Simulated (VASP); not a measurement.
# SrCuSi (P-6m2) in VASP: a series of runs, part 2 of 2

VASP 6.6.1.

**3. Single point, PBEsol (biaxial strain in the a-b plane: +1.5 %, then relaxed in part)**

File INCAR:

```
SYSTEM = SrCuSi
PREC = Accurate
ENCUT = 520
EDIFF = 1E-6
ISMEAR = 0
SIGMA = 0.1
LREAL = .FALSE.
LASPH = .TRUE.
NELM = 80
ALGO = Fast
ISIF = 2
LWAVE = .FALSE.
LCHARG = .TRUE.
GGA = PS
LELF = .TRUE.
LVHAR = .TRUE.
NBANDS = 20
```

File KPOINTS:

```
Automatic mesh
0
G
  12 12 10
  0 0 0
```

File POSCAR:

```
SrCuSi
1.0
    4.1143296256      0.0000000000      0.0000000000
   -2.0571648128      3.5631139753      0.0000000000
    0.0000000000      0.0000000000      4.5496086226
Sr Si Cu
1 1 1
Direct
    0.0000000000      0.0000000000      0.0000000000
    0.6666666667      0.3333333333      0.5000000000
    0.3333333333      0.6666666667      0.5000000000
```

Potentials or basis: VASP PAW PBE potentials, release 64 (Sr_sv, Si, Cu).

Started as:

```console
> cat potpaw_PBE.64/Sr_sv/POTCAR potpaw_PBE.64/Si/POTCAR potpaw_PBE.64/Cu/POTCAR > POTCAR
> mpirun -np 1 vasp_std > vasp.out
```

OUTCAR:

```text
SYSTEM = SrCuSi
   PREC = Accurate
   ENCUT = 520
   EDIFF = 1E-6
   ISMEAR = 0
   LREAL = .FALSE.
   LASPH = .TRUE.
   NELM = 80
   ISIF = 2
   GGA = PS

 ion  position               nearest neighbor table
   1  0.000  0.000  0.000-   2 3.29   3 3.29   2 3.29   3 3.29   3 3.29   3 3.29   2 3.29   2 3.29
                             2 3.29   2 3.29   3 3.29   3 3.29
   2  0.667  0.333  0.500-   3 2.38   3 2.38   3 2.38   1 3.29   1 3.29   1 3.29   1 3.29   1 3.29
                             1 3.29
   3  0.333  0.667  0.500-   2 2.38   2 2.38   2 2.38   1 3.29   1 3.29   1 3.29   1 3.29   1 3.29
                             1 3.29

  LATTYP: Found a hexagonal cell.
 ALAT       =     4.1143296256
 C/A-ratio  =     1.1057958493

  Lattice vectors:

 A1 = (   4.1143296256,   0.0000000000,   0.0000000000)
 A2 = (  -2.0571648128,   3.5631139753,   0.0000000000)
 A3 = (   0.0000000000,   0.0000000000,   4.5496086226)

Analysis of symmetry for initial positions (statically):
=====================================================================
 Subroutine PRICEL returns:
 Original cell was already a primitive cell.

 Routine SETGRP: Setting up the symmetry group for a
 hexagonal supercell.

 Subroutine GETGRP returns: Found 12 space group operations
 (whereof 12 operations were pure point group operations)
 out of a pool of 24 trial point group operations.

The static configuration has the point symmetry D_3h.

Analysis of symmetry for dynamics (positions and initial velocities):
=====================================================================
 Subroutine PRICEL returns:
 Original cell was already a primitive cell.

 Routine SETGRP: Setting up the symmetry group for a
 hexagonal supercell.

 Subroutine GETGRP returns: Found 12 space group operations
 (whereof 12 operations were pure point group operations)
 out of a pool of 24 trial point group operations.

The dynamic configuration has the point symmetry D_3h.

 Subroutine INISYM returns: Found 12 space group operations
 (whereof 12 operations are pure point group operations),
 and found     1 'primitive' translations

----------------------------------------------------------------------------------------

                                     Primitive cell

  volume of cell :      66.6965

  direct lattice vectors                    reciprocal lattice vectors
     4.114329626  0.000000000  0.000000000     0.243052961  0.140326693  0.000000000
    -2.057164813  3.563113975  0.000000000     0.000000000  0.280653385  0.000000000
     0.000000000  0.000000000  4.549608623     0.000000000  0.000000000  0.219799126

  length of vectors
     4.114329626  4.114329626  4.549608623     0.280653385  0.280653385  0.219799126

  position of ions in fractional coordinates (direct lattice)
     0.000000000  0.000000000  0.000000000
     0.666666667  0.333333333  0.500000000
     0.333333333  0.666666667  0.500000000

  ion indices of the primitive-cell ions
   primitive index   ion index
                 1           1
                 2           2
                 3           3

----------------------------------------------------------------------------------------

 KPOINTS: Automatic mesh

Automatic generation of k-mesh.
 Grid dimensions read from file:
 generate k-points for:   12   12   10

 Generating k-lattice:

  Cartesian coordinates                     Fractional coordinates (reciprocal lattice)
     0.020254413  0.011693891  0.000000000     0.083333333  0.000000000  0.000000000
     0.000000000  0.023387782  0.000000000     0.000000000  0.083333333  0.000000000
     0.000000000  0.000000000  0.021979913     0.000000000  0.000000000  0.100000000

  Length of vectors
     0.023387782  0.023387782  0.021979913

  Shift w.r.t. Gamma in fractional coordinates (k-lattice)
     0.000000000  0.000000000  0.000000000

 Subroutine IBZKPT returns following result:
 ===========================================

 Found    114 irreducible k-points:

 Following reciprocal coordinates:
            Coordinates               Weight
  0.000000  0.000000  0.000000      1.000000
  0.083333  0.000000  0.000000      6.000000
  0.166667  0.000000  0.000000      6.000000
  0.250000  0.000000  0.000000      6.000000
  0.333333  0.000000  0.000000      6.000000
  0.416667 -0.000000  0.000000      6.000000
[... 16 lines left out ...]
  0.250000  0.000000  0.100000     12.000000
  0.333333  0.000000  0.100000     12.000000
 [... further k-points ...]
   k-points           NKPTS =    114   k-points in BZ     NKDIM =    114   number of bands    NBANDS=     20
   number of dos      NEDOS =    301   number of ions     NIONS =      3
   total plane-waves  NPLWV =  36864
   dimension x,y,z NGX =    32 NGY =   32 NGZ =   36
   dimension x,y,z NGXF=    64 NGYF=   64 NGZF=   72
   ions per type =               1   1   1
   NGX,Y,Z   is equivalent  to a cutoff of  12.93, 12.93, 13.15 a.u.
   NGXF,Y,Z  is equivalent  to a cutoff of  25.86, 25.86, 26.31 a.u.
 SYSTEM =  SrCuSi
   PREC   = accura    normal or accurate (medium, high low for compatibility)
   ISTART =      0    job   : 0-new  1-cont  2-samecut
   ICHARG =      2    charge: 1-file 2-atom 10-const
   ISPIN  =      1    spin polarized calculation?
   LNONCOLLINEAR =      F non collinear calculations
   LSORBIT =      F    spin-orbit coupling
   LASPH  =      T    aspherical Exc in radial PAW
   ENCUT  =  520.0 eV  38.22 Ry    6.18 a.u.   7.65  7.65  8.46*2*pi/ulx,y,z
   NELM   =     80;   NELMIN=  2; NELMDL= -5     # of ELM steps
   EDIFF  = 0.1E-05   stopping-criterion for ELM
   LREAL  =      F    real-space projection
   EDIFFG = 0.1E-04   stopping-criterion for IOM
   NSW    =      0    number of steps for IOM
   IBRION =     -1    ionic relax: 0-MD 1-quasi-New 2-CG
   NFREE  =      0    steps in history (QN), initial steepest desc. (CG)
   ISIF   =      2    stress and relaxation
   ISYM   =      2    0-nonsym 1-usesym 2-fastsym
   POTIM  = 0.5000    time-step for ionic-motion
   TEBEG  =    0.0;   TEEND  =   0.0 temperature during run
   PSTRESS=    0.0 pullay stress
   NELECT =      25.0000    total number of electrons
   NUPDOWN=      -1.0000    fix difference up-down
   EMIN   =  10.00;   EMAX   =-10.00  energy-range for DOS
   EFERMI =   0.00;   METHOD = LEGACY
   ISMEAR =     0;   SIGMA  =   0.10  broadening in eV -4-tet -1-fermi 0-gaus
   EFERMI_NEDOS =   21; number of points for ismear=-14 and -15
   IALGO  =     68    algorithm
   IMIX   =      4    mixing-type and parameters
     AMIX     =   0.40;   BMIX     =  1.00
     AMIX_MAG =   1.60;   BMIX_MAG =  1.00
  volume/ion in A,a.u.               =      22.23       150.03
  Fermi-wavevector in a.u.,A,eV,Ry     =   1.180377  2.230588 18.956843  1.393289
  Thomas-Fermi vector in A             =   2.316670
   LORBIT       =      0    0 simple, 1 ext, 2 COOP (PROOUT), +10 PAW based schemes
   GGA     = PS    functional components
   LHFCALC =     F    Hartree Fock is set to
   AEXX    =    0.0000 exact exchange contribution
   IVDW    =     0    specifies the selected vdW correction
   LEPSILON=     F    determine dielectric tensor
   LRPA    =     F    only Hartree local field effects (RPA)
 non-spin polarized calculation
 RMM-DIIS sequential band-by-band and
 Gauss-broadening in eV      SIGMA  =   0.10
  energy-cutoff  :      520.00
  volume of cell :       66.70
 maximum number of plane-waves:      1847
 NGX is ok and might be reduce to    32
   NGX = 15   NGY = 15   NGZ = 17

 number of electron      25.0000000 magnetization

 Free energy of the ion-electron system (eV)
  ---------------------------------------------------
  ext. energy  EPLUGINS =         0.00000000
  ---------------------------------------------------
  free energy    TOTEN  =       -12.92252985 eV

  energy without entropy =      -12.91137157  energy(sigma->0) =      -12.91695071

 E-fermi :   4.0943     XC(G=0):  -9.9037

 val. band max:        4.0918913097   @ k =   0.2500   0.0833   0.0000
 cond. band min:       4.0992355802   @ k =   0.4167  -0.0000   0.1000
 fundamental gap:      0.0073442705
 Fermi energy:         4.0943177018

 k-point     1 :       0.0000    0.0000    0.0000
  band No.  band energies     occupation
      1     -30.5647      2.00000
      2     -12.6036      2.00000
      3     -12.5668      2.00000
      4     -12.5668      2.00000
      5      -4.5431      2.00000
      6       0.5066      2.00000
[... 541 lines left out ...]
     19      10.0498      0.00000
     20      11.6209      0.00000

 [... further k-points ...]

------------------------ aborting loop because EDIFF is reached ----------------------------------------

  FORCE on cell =-STRESS in cart. coord.  units (eV):
  Direction    XX          YY          ZZ          XY          YZ          ZX
  --------------------------------------------------------------------------------------
  -------------------------------------------------------------------------------------
  Total       -0.6026779     -0.6026779      0.0972923      0.0000000     -0.0000000      0.0000000
  in kB      -14.4774803    -14.4774803      2.3371476      0.0000000     -0.0000000      0.0000000
  external PRESSURE =      -8.8726043 kB  Pullay stress =       0.0000000 kB

 VOLUME and BASIS-vectors are now :
 -----------------------------------------------------------------------------
  energy-cutoff  :      520.00
  volume of cell :       66.70
      direct lattice vectors                 reciprocal lattice vectors
     4.114329626  0.000000000  0.000000000     0.243052961  0.140326693  0.000000000
    -2.057164813  3.563113975  0.000000000     0.000000000  0.280653385  0.000000000
     0.000000000  0.000000000  4.549608623     0.000000000  0.000000000  0.219799126

 POSITION                                       TOTAL-FORCE (eV/Angst)
 -----------------------------------------------------------------------------------
      0.00000      0.00000      0.00000         0.000000      0.000000      0.000000
      2.05716      1.18770      2.27480         0.000000      0.000000      0.000000
     -0.00000      2.37541      2.27480        -0.000000     -0.000000      0.000000
 -----------------------------------------------------------------------------------
    total drift:                                0.000003     -0.000002     -0.000000

  FREE ENERGIE OF THE ION-ELECTRON SYSTEM (eV)
  ---------------------------------------------------
  free  energy   TOTEN  =       -12.9225298492 eV

  energy  without entropy=      -12.9113715708  energy(sigma->0) =      -12.91695071
```

OSZICAR:

```text
N       E                     dE             d eps       ncg     rms          rms(c)
DAV:   1     0.159609273123E+03    0.15961E+03   -0.11182E+04  4560   0.135E+03
DAV:   2    -0.379134897181E+01   -0.16340E+03   -0.15574E+03  4716   0.301E+02
DAV:   3    -0.150570988189E+02   -0.11266E+02   -0.10999E+02  6240   0.798E+01
[... 18 lines left out ...]
RMM:  22    -0.129225730660E+02    0.12646E-03   -0.15369E-04  6016   0.162E-01    0.186E-01
RMM:  23    -0.129225354334E+02    0.37633E-04   -0.70583E-05  6194   0.916E-02    0.581E-02
RMM:  24    -0.129225324816E+02    0.29518E-05   -0.30305E-05  6469   0.348E-02    0.386E-02
RMM:  25    -0.129225306479E+02    0.18337E-05   -0.92376E-06  5770   0.227E-02    0.229E-02
RMM:  26    -0.129225298492E+02    0.79872E-06   -0.65310E-06  5343   0.238E-02
   1 F= -.12922530E+02 E0= -.12916951E+02  d E =-.111583E-01
```

stdout:

```text
POSCAR found type information on POSCAR SrSiCu
 POSCAR found :  3 types and       3 ions
 scaLAPACK will be used
 -----------------------------------------------------------------------------
|                                                                             |
|                                                                             |
|     You enforced a specific xc type in the INCAR file but a different       |
|     I HOPE YOU KNOW WHAT YOU ARE DOING!                                     |
|                                                                             |
 -----------------------------------------------------------------------------

 LDA part: xc-table for (Slater+PW92), standard interpolation
 POSCAR, INCAR and KPOINTS ok, starting setup
 FFT: planning ... GRIDC
 FFT: planning ... GRID_SOFT
 FFT: planning ... GRID
 WAVECAR not read
 entering main loop
WARNING in EDDRMM: call to ZHEGV failed, returncode =   6  3      5
```

Wall time 2.2 min (1 thread of Intel Xeon 6975P-C (Granite Rapids), shared host); peak memory 0.31 GiB.

Results:

```yaml
Free_energy: -12.9225 eV
Pressure: -0.9 GPa
Band_gap_on_the_k_mesh: zero (an odd number of electrons rules out a gap without spin polarisation)
```

Caveat: the cell differs from its parent crystal (biaxial strain in the a-b plane: +1.5 %, then relaxed in part); the PAW data sets were made with another functional, which shifts forces and pressure a little.

**4. Single point, PBEsol (biaxial strain in the a-b plane: +1.5 %)**

File INCAR:

```
PREC = Accurate
ENCUT = 520
EDIFF = 1E-7
ISMEAR = 0
SIGMA = 0.1
LREAL = F
LASPH = T
NELM = 80
ALGO = Fast
ISIF = 2
LWAVE = F
LCHARG = F
GGA = PS
NBANDS = 20
```

File KPOINTS:

```
regular mesh
0
Gamma
  12 12 10
```

POSCAR: that of step 3 with these lines changed.

```diff
@@ -4,3 +4,3 @@
    -2.0571648128      3.5631139753      0.0000000000
-    0.0000000000      0.0000000000      4.5496086226
+    0.0000000000      0.0000000000      4.5772005566
 Sr Si Cu
```

Started as:

```console
> cat potpaw_PBE.64/Sr_sv/POTCAR potpaw_PBE.64/Si/POTCAR potpaw_PBE.64/Cu/POTCAR > POTCAR
> mpirun -np 1 vasp_std > vasp.out
```

Wall time 3.3 min (1 thread of Intel Xeon 6975P-C (Granite Rapids), shared host); peak memory 0.32 GiB.

Results (log left out):

| Item | Value |
| --- | --- |
| Free energy | -12.9226 eV |
| Pressure | -1.1 GPa |
| Band gap on the k mesh | zero (an odd number of electrons rules out a gap without spin polarisation) |

Stress tensor (GPa, compression positive):
```
-1.62  0.00  0.00
 0.00 -1.62  0.00
 0.00  0.00 -0.13
```

Levels at points of the mesh, in eV from the Fermi level:
```tsv
k point	band 9	band 10	band 11	band 12	band 13	band 14	band 15	band 16	band 17	band 18
(0.00, 0.00, 0.00)	-2.86	-2.86	-0.34	1.06	1.15	1.15	3.21	5.16	5.16	5.23
(0.50, 0.00, 0.00)	-2.96	-2.93	-2.88	-0.05	0.00	1.23	3.67	4.41	4.57	5.61
(0.00, 0.00, 0.50)	-2.90	-2.90	-2.72	2.07	2.07	3.32	3.32	3.56	3.56	4.08
(0.50, 0.00, 0.50)	-2.88	-2.88	-2.66	-0.64	-0.58	0.29	3.79	5.15	6.48	6.68
```

Caveat: the cell differs from its parent crystal (biaxial strain in the a-b plane: +1.5 %); the PAW data sets were made with another functional, which shifts forces and pressure a little.

**5. Single point, PBEsol (biaxial strain in the a-b plane: +3.0 %, then relaxed in part)**

File INCAR:

```
ALGO = Fast
EDIFF = 1E-6
ENCUT = 520
GGA = PS
ISIF = 2
ISMEAR = 0
LASPH = T
LCHARG = F
LREAL = F
LWAVE = F
NBANDS = 20
NELM = 80
PREC = Accurate
SIGMA = 0.1
```

File KPOINTS:

```
k-points
0
Gamma
  12 12 10
```

File POSCAR:

```
SrCuSi
1.0
    4.1751325265      0.0000000000      0.0000000000
   -2.0875662632      3.6157708321      0.0000000000
    0.0000000000      0.0000000000      4.4623711802
Sr Si Cu
1 1 1
Direct
    0.0000000000      0.0000000000      0.0000000000
    0.6666666667      0.3333333333      0.5000000000
    0.3333333333      0.6666666667      0.5000000000
```

Started as:

```console
> cat potpaw_PBE.64/Sr_sv/POTCAR potpaw_PBE.64/Si/POTCAR potpaw_PBE.64/Cu/POTCAR > POTCAR
> mpirun -np 1 vasp_std > vasp.out
```

It took 2.5 min on 1 thread of Intel Xeon 6975P-C (Granite Rapids), shared host; peak memory 0.31 GiB.

It converged, with:

```yaml
Free_energy: -12.8951 eV
Pressure: -1.6 GPa
Band_gap_on_the_k_mesh: zero (an odd number of electrons rules out a gap without spin polarisation)
```

Stress tensor (GPa, compression positive):
```
-2.54  0.00  0.00
 0.00 -2.54  0.00
 0.00  0.00  0.36
```

Levels at points of the mesh, in eV from the Fermi level:
```tsv
k point	band 10	band 11	band 12	band 13	band 14	band 15
(0.00, 0.00, 0.00)	-2.83	-0.12	0.95	0.95	1.22	2.87
(0.50, 0.00, 0.00)	-2.89	-2.86	-0.08	0.08	1.18	3.82
(0.00, 0.00, 0.50)	-2.87	-2.67	1.90	1.90	3.13	3.13
(0.50, 0.00, 0.50)	-2.82	-2.60	-0.74	-0.66	0.29	3.68
```

Caveat: the cell differs from its parent crystal (biaxial strain in the a-b plane: +3.0 %, then relaxed in part); the PAW data sets were made with another functional, which shifts forces and pressure a little.

**6. Summary**

```tsv
cell	further INCAR settings	gap on the mesh (eV)	pressure (GPa)
a = 3.993, b = 3.993, c = 4.672 Å, angles 90.0, 90.0, 120.0°, 3 atoms	ALGO = Fast; EDIFF = 1e-06; NBANDS = 20	none	1.9
a = 4.114, b = 4.114, c = 4.550 Å, angles 90.0, 90.0, 120.0°, 3 atoms	ALGO = Fast; EDIFF = 1e-06; NBANDS = 20	none	-0.9
a = 4.114, b = 4.114, c = 4.577 Å, angles 90.0, 90.0, 120.0°, 3 atoms	ALGO = Fast; EDIFF = 1e-07; NBANDS = 20	none	-1.1
a = 4.175, b = 4.175, c = 4.462 Å, angles 90.0, 90.0, 120.0°, 3 atoms	ALGO = Fast; EDIFF = 1e-06; NBANDS = 20	none	-1.6
```

Alike in all rows: task single point; level PBEsol; potentials or basis VASP PAW PBE potentials, release 64 (Sr_sv, Si, Cu); no spin polarisation; k mesh 12 × 12 × 10; cutoff (eV) 520; smearing gaussian 0.1 eV.

Caveats: the PAW data sets were made with another functional, which shifts forces and pressure a little.

Total energies depend on the potentials used, so only differences within one code and one set of settings carry meaning.

The gap in the log of VASP goes by the Fermi energy; the results here count the filled bands.